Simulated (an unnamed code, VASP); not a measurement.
# Cross-check of BN between VASP and the unnamed code, part 2 of 2

Aim: how closely do two programs agree when they are given the same cell, functional and k mesh?

VASP 6.6.1 and the unnamed code.

So far: Set-up; VASP: dielectric response, LDA.

### Step 3. The unnamed code: dielectric response, LDA

Level of this step: the unnamed code beside VASP: Kohn-Sham DFT, plane waves, LDA (unnamed code).

The unnamed code runs on its default PAW (the set named soft_2) files.

The same cell, functional (in two slightly different forms) and mesh now go to the unnamed code, which takes its cutoff from its data sets.

input.yaml

```yaml
crystal:
  lattice:
    - [0.0, 3.2602802247, 2.1559700259]
    - [1.2467957931, 0.0, 2.1559700259]
    - [1.2467957931, 3.2602802247, 0.0]
  atoms:
    - { symbol: "N", position: [0.6652146036, 0.6679196576, 0.3320803424] }
    - { symbol: B, position: [0.0018847081, -0.0016189893, 1.0016189893] }
hamiltonian:
  xc: lda
  pseudopotentials: { kind: paw }
kpoints:
  mp_grid: { grid: [12, 12, 12] }
scf:
  occupations: { method: fixed }
dielectric:
  method: response
```

On the command line:

```console
$ dft run input.yaml --threads 2 --pin off --max-ram 4608MiB --backend cpu --events-out ev --progress --plain --runs-dir out
```

Numbers of over 12 decimals in the logs are rounded to 6 here.

The log of the run:

```text
Engine: dft, aarch64-unknown-linux-gnu
Pseudopotentials: kind: paw
Pseudopotential: N, paw, valence charge 5, recommended cutoff 420 eV (normal), N.paw
Pseudopotential: B, paw, valence charge 3, recommended cutoff 420 eV (normal), B.paw
Functional definition: SPW92
  exchange = slater_x
  correlation = pw_c
Crystal: 2 atoms, lattice volume = 17.528 Å³
Basis set: ecut = 420 eV, 337 PW (Γ), exchange–correlation on 60×60×60 points (8 copies of the dense FFT grid, shifted against one another)
Bands: 8, of which v1, the nominal top of the filled ones, is band 4 counted from 1 (3 counted from 0)
Symmetry: 2 space group operations
k-points: 868 of 1728 (irreducible under 1 space group operation, time reversal used)
Non-local potential: N, projectors of the file, l = 0: 2, l = 1: 2, l = 2: 1
Non-local potential: B, projectors of the file, l = 0: 2, l = 1: 2, l = 2: 1
PAW form: soft (Blöchl's): semilocal exchange-correlation on the pseudo side does not see the compensation charge
PAW frozen core: N, regenerated for the run's functional, and the local potential with it (the file was generated under x = pbe(κ = 0.804, μ = 0.219515), c = pbe(β = 0.066725))
PAW frozen core: B, regenerated for the run's functional, and the local potential with it (the file was generated under x = pbe(κ = 0.804, μ = 0.219515), c = pbe(β = 0.066725))
PAW one-centre angular grid: N, 110 points (default); XC on 64 Gauss nodes
PAW one-centre angular grid: B, 110 points (default); XC on 64 Gauss nodes
Initial density: superposition of atomic densities (neutral atoms: chi_scale 0, normalization atom), corrected by the library's trained network
Initial wavefunctions: pseudopotential atomic-orbital guess
Functional: x = slater, c = lda
SCF iter   1: F=—  HF=-526.343605 eV  |F-HF|=—  |Δ(HF+E_count)|=         —  Δρ=8.80e-3  dr2=1.24e-2  ethr=1.77e-3  ⟨swp⟩=3.9  Hψ=38500  notcnv=0  defer=1558
preconditioner: auto → none  [insulator: Δε(μ)=3.245 eV  Ē_g=18.514 eV  n_scr=2 (ndim 8)  ℏωp=25.1 eV  f_vac=0.000  ε∞_Penn≈2.8]
SCF iter   2: F=—  HF=-526.340888 eV  |F-HF|=—  |Δ(HF+E_count)|=   2.72e-3  Δρ=4.19e-3  dr2=1.39e-3  ethr=1.54e-4  ⟨swp⟩=2.3  Hψ=16277  notcnv=0  defer=1735
SCF iter   3: F=—  HF=-526.340495 eV  |F-HF|=—  |Δ(HF+E_count)|=   3.93e-4  Δρ=1.59e-3  dr2=1.87e-4  ethr=1.74e-5  ⟨swp⟩=2.1  Hψ=11278  notcnv=0  defer=1735
SCF iter   4: F=—  HF=-526.340456 eV  |F-HF|=—  |Δ(HF+E_count)|=   3.87e-5  Δρ=2.58e-4  dr2=5.63e-6  ethr=2.33e-6  ⟨swp⟩=1.0  Hψ=6948  notcnv=0  defer=893
SCF iter   5: F=—  HF=-526.340456 eV  |F-HF|=—  |Δ(HF+E_count)|=   2.27e-8  Δρ=2.84e-5  dr2=6.45e-8  ethr=7.03e-8  ⟨swp⟩=2.2  Hψ=10210  notcnv=0  defer=2
SCF iter   6: F=—  HF=-526.340456 eV  |F-HF|=—  |Δ(HF+E_count)|=   3.31e-7  Δρ=9.29e-6  dr2=4.54e-9  ethr=8.06e-10  ⟨swp⟩=2.0  Hψ=10411  notcnv=0
SCF iter   7: F=-526.340456 eV  HF=-526.340456 eV  |F-HF|=2.86e-11  |Δ(HF+E_count)|=   1.92e-9  Δρ=9.61e-7  dr2=5.17e-11  ethr=1.25e-12  ⟨swp⟩=1.7  Hψ=27055  notcnv=0
SCF 1 converged in 7 iterations: F = -526.340456 eV  dr2 = 5.17e-11
  greatest PAW one-centre occupation: 0.793 electrons in one spin orbital (limit 2), on the N atom at site 0 (counted from 0), in its partial waves of l = 0
NSCF: frozen V_eff on 2 k-points
DFPT response loops at Γ: preconditioner auto → none (the input reference at scf.mixing.eps_inf says where Resta's filter doesn't serve); β = 0.50; Broyden in place of MSR1
SCF converged after 7 iterations
Free energy (F): -526.340456 eV
Harris-Foulkes:  -526.340456 eV  (|F-HF|=2.86e-11)
Internal energy: -526.340456 eV  (E = F + TS)
E sigma→0 (E₀):  -526.340456 eV
Fermi energy:    4.909820 eV
--- Per-component energies (eV) ---
  E_band       = -18.850947
  E_kinetic    = 183.585244
  E_local      = -339.629670  (includes V_loc(G=0)·N_el)
  E_nonlocal   = 60.013156
  E_hartree    = 107.692671
  E_xc         = -91.211215
  E_vxc        = -113.745339  (∫ρ·V_xc dr)
  E_paw        = -191.829272  (= ΣΔE_a)
  E_vpaw       = -24.459705  (= ΣTr[D̂ρ^β])
  E_aug_tail   = 0.000092  (compensation charges beyond the density's cutoff)
  E_ewald      = -255.087341
  E_core_change = 0.125878  (= ΣΔE_core)
  E_smearing   = -0.000000  (= −TS)
  E_closure    = 0.000000  (closes the sum)
  Σ components = -526.340456   (vs F -526.340456, Δ=0.00e0)
--- Band table (eV; the first three rows and the last of 868) ---
  k-point 0: bands = ["-12.9577", "0.6467", "3.4498", "3.4529", "9.7908", "16.3576", "16.4781", "17.9303"]
  k-point 1: bands = ["-12.8144", "0.7618", "2.8963", "3.1864", "10.1218", "16.3638", "16.9891", "17.4233"]
  k-point 2: bands = ["-12.3928", "1.0900", "1.5222", "2.5457", "10.9836", "16.0465", "16.2505", "18.6033"]
  k-point 867: bands = ["-9.6289", "-4.1542", "0.6050", "3.7820", "9.3391", "14.8273", "18.2337", "20.9843"]
--- Dielectric response (ions clamped): 3 representative field directions + reference, on 868 of 1728 k-points (Σ response iterations 20) ---
  k mesh reduced under 1 symmetry operation, with k and −k counted as one. Each operation leaves every solved perturbation unchanged. A smaller set is not considered because the run solves the response to a homogeneous field
  ε∞ (high-frequency dielectric tensor):
        4.905924     0.000000     0.000000
        0.000000     2.760393     0.009022
        0.000000     0.009022     4.938133
  Born effective charges Z* (e; rows j = field, columns β = displacement):
    site 0:
        -2.69860    0.00000    0.00000
         0.00000   -0.73141   -0.00361
         0.00000   -0.00283   -2.69262
    site 1:
         2.69860    0.00000    0.00000
         0.00000    0.73141    0.00361
         0.00000    0.00283    2.69262
  Z* charge neutrality: 6.108e-6 e pre-enforcement
  k-mesh period / interband length: 29.9 Å / 1.49 Å = 20.08 at k = (0.0000, -0.5000, -0.5000), direct gap 5.143 eV — 14 or more, which is no proof of convergence
```

It took 58 s on 2 threads of Arm Neoverse N1, shared host; peak memory 0.54 GiB; 1.9 min of CPU time.

### Step 4. Comparison

Known differences besides the potentials themselves: the two LDA forms differ slightly; the cutoff is 420 eV in the unnamed code and 520 eV in VASP; the unnamed code makes its cores anew for this functional, VASP keeps those of its PBE data sets; VASP's log shows a relativistic correction to its local exchange, the unnamed code's none. Total energies have different zeros and are not compared.

Both answers:

```
                                    quantity  unnamed  VASP  difference
                                       ε∞ xx    4.91   4.91     -0.15 %
                                       ε∞ yy    2.76   2.77     -0.17 %
                                       ε∞ zz    4.94   4.95     -0.17 %
Born charge of N1 (mean of the diagonal) (e)   -2.04  -2.04        0.00
Born charge of B2 (mean of the diagonal) (e)    2.04   2.04        0.00
```

### Step 5. Outcome

| Item | Value |
| --- | --- |
| difference in ε∞ yy (dielectric response, LDA) | -0.17 % |

In words: The difference in ε∞ yy is -0.17 % (dielectric response, LDA), within the 5 % picked in this series as the mark of a large difference. Such differences can come from data sets, numerical settings and the points named under the comparisons, not from the functional's error against experiment.

[Lines on the potential files, build, host, timing and source positions are cut from VASP's logs without a mark.]

[Logs are printed without paths, hosts, clocks, repeated set-up lines and the standing remarks that a program may print on its own settings, such as how far it seeks lower states.]

[Hosts, paths, dates, database ids (printed as entryN), source tags and the programs' standing remarks are cut or masked in the printed files.]
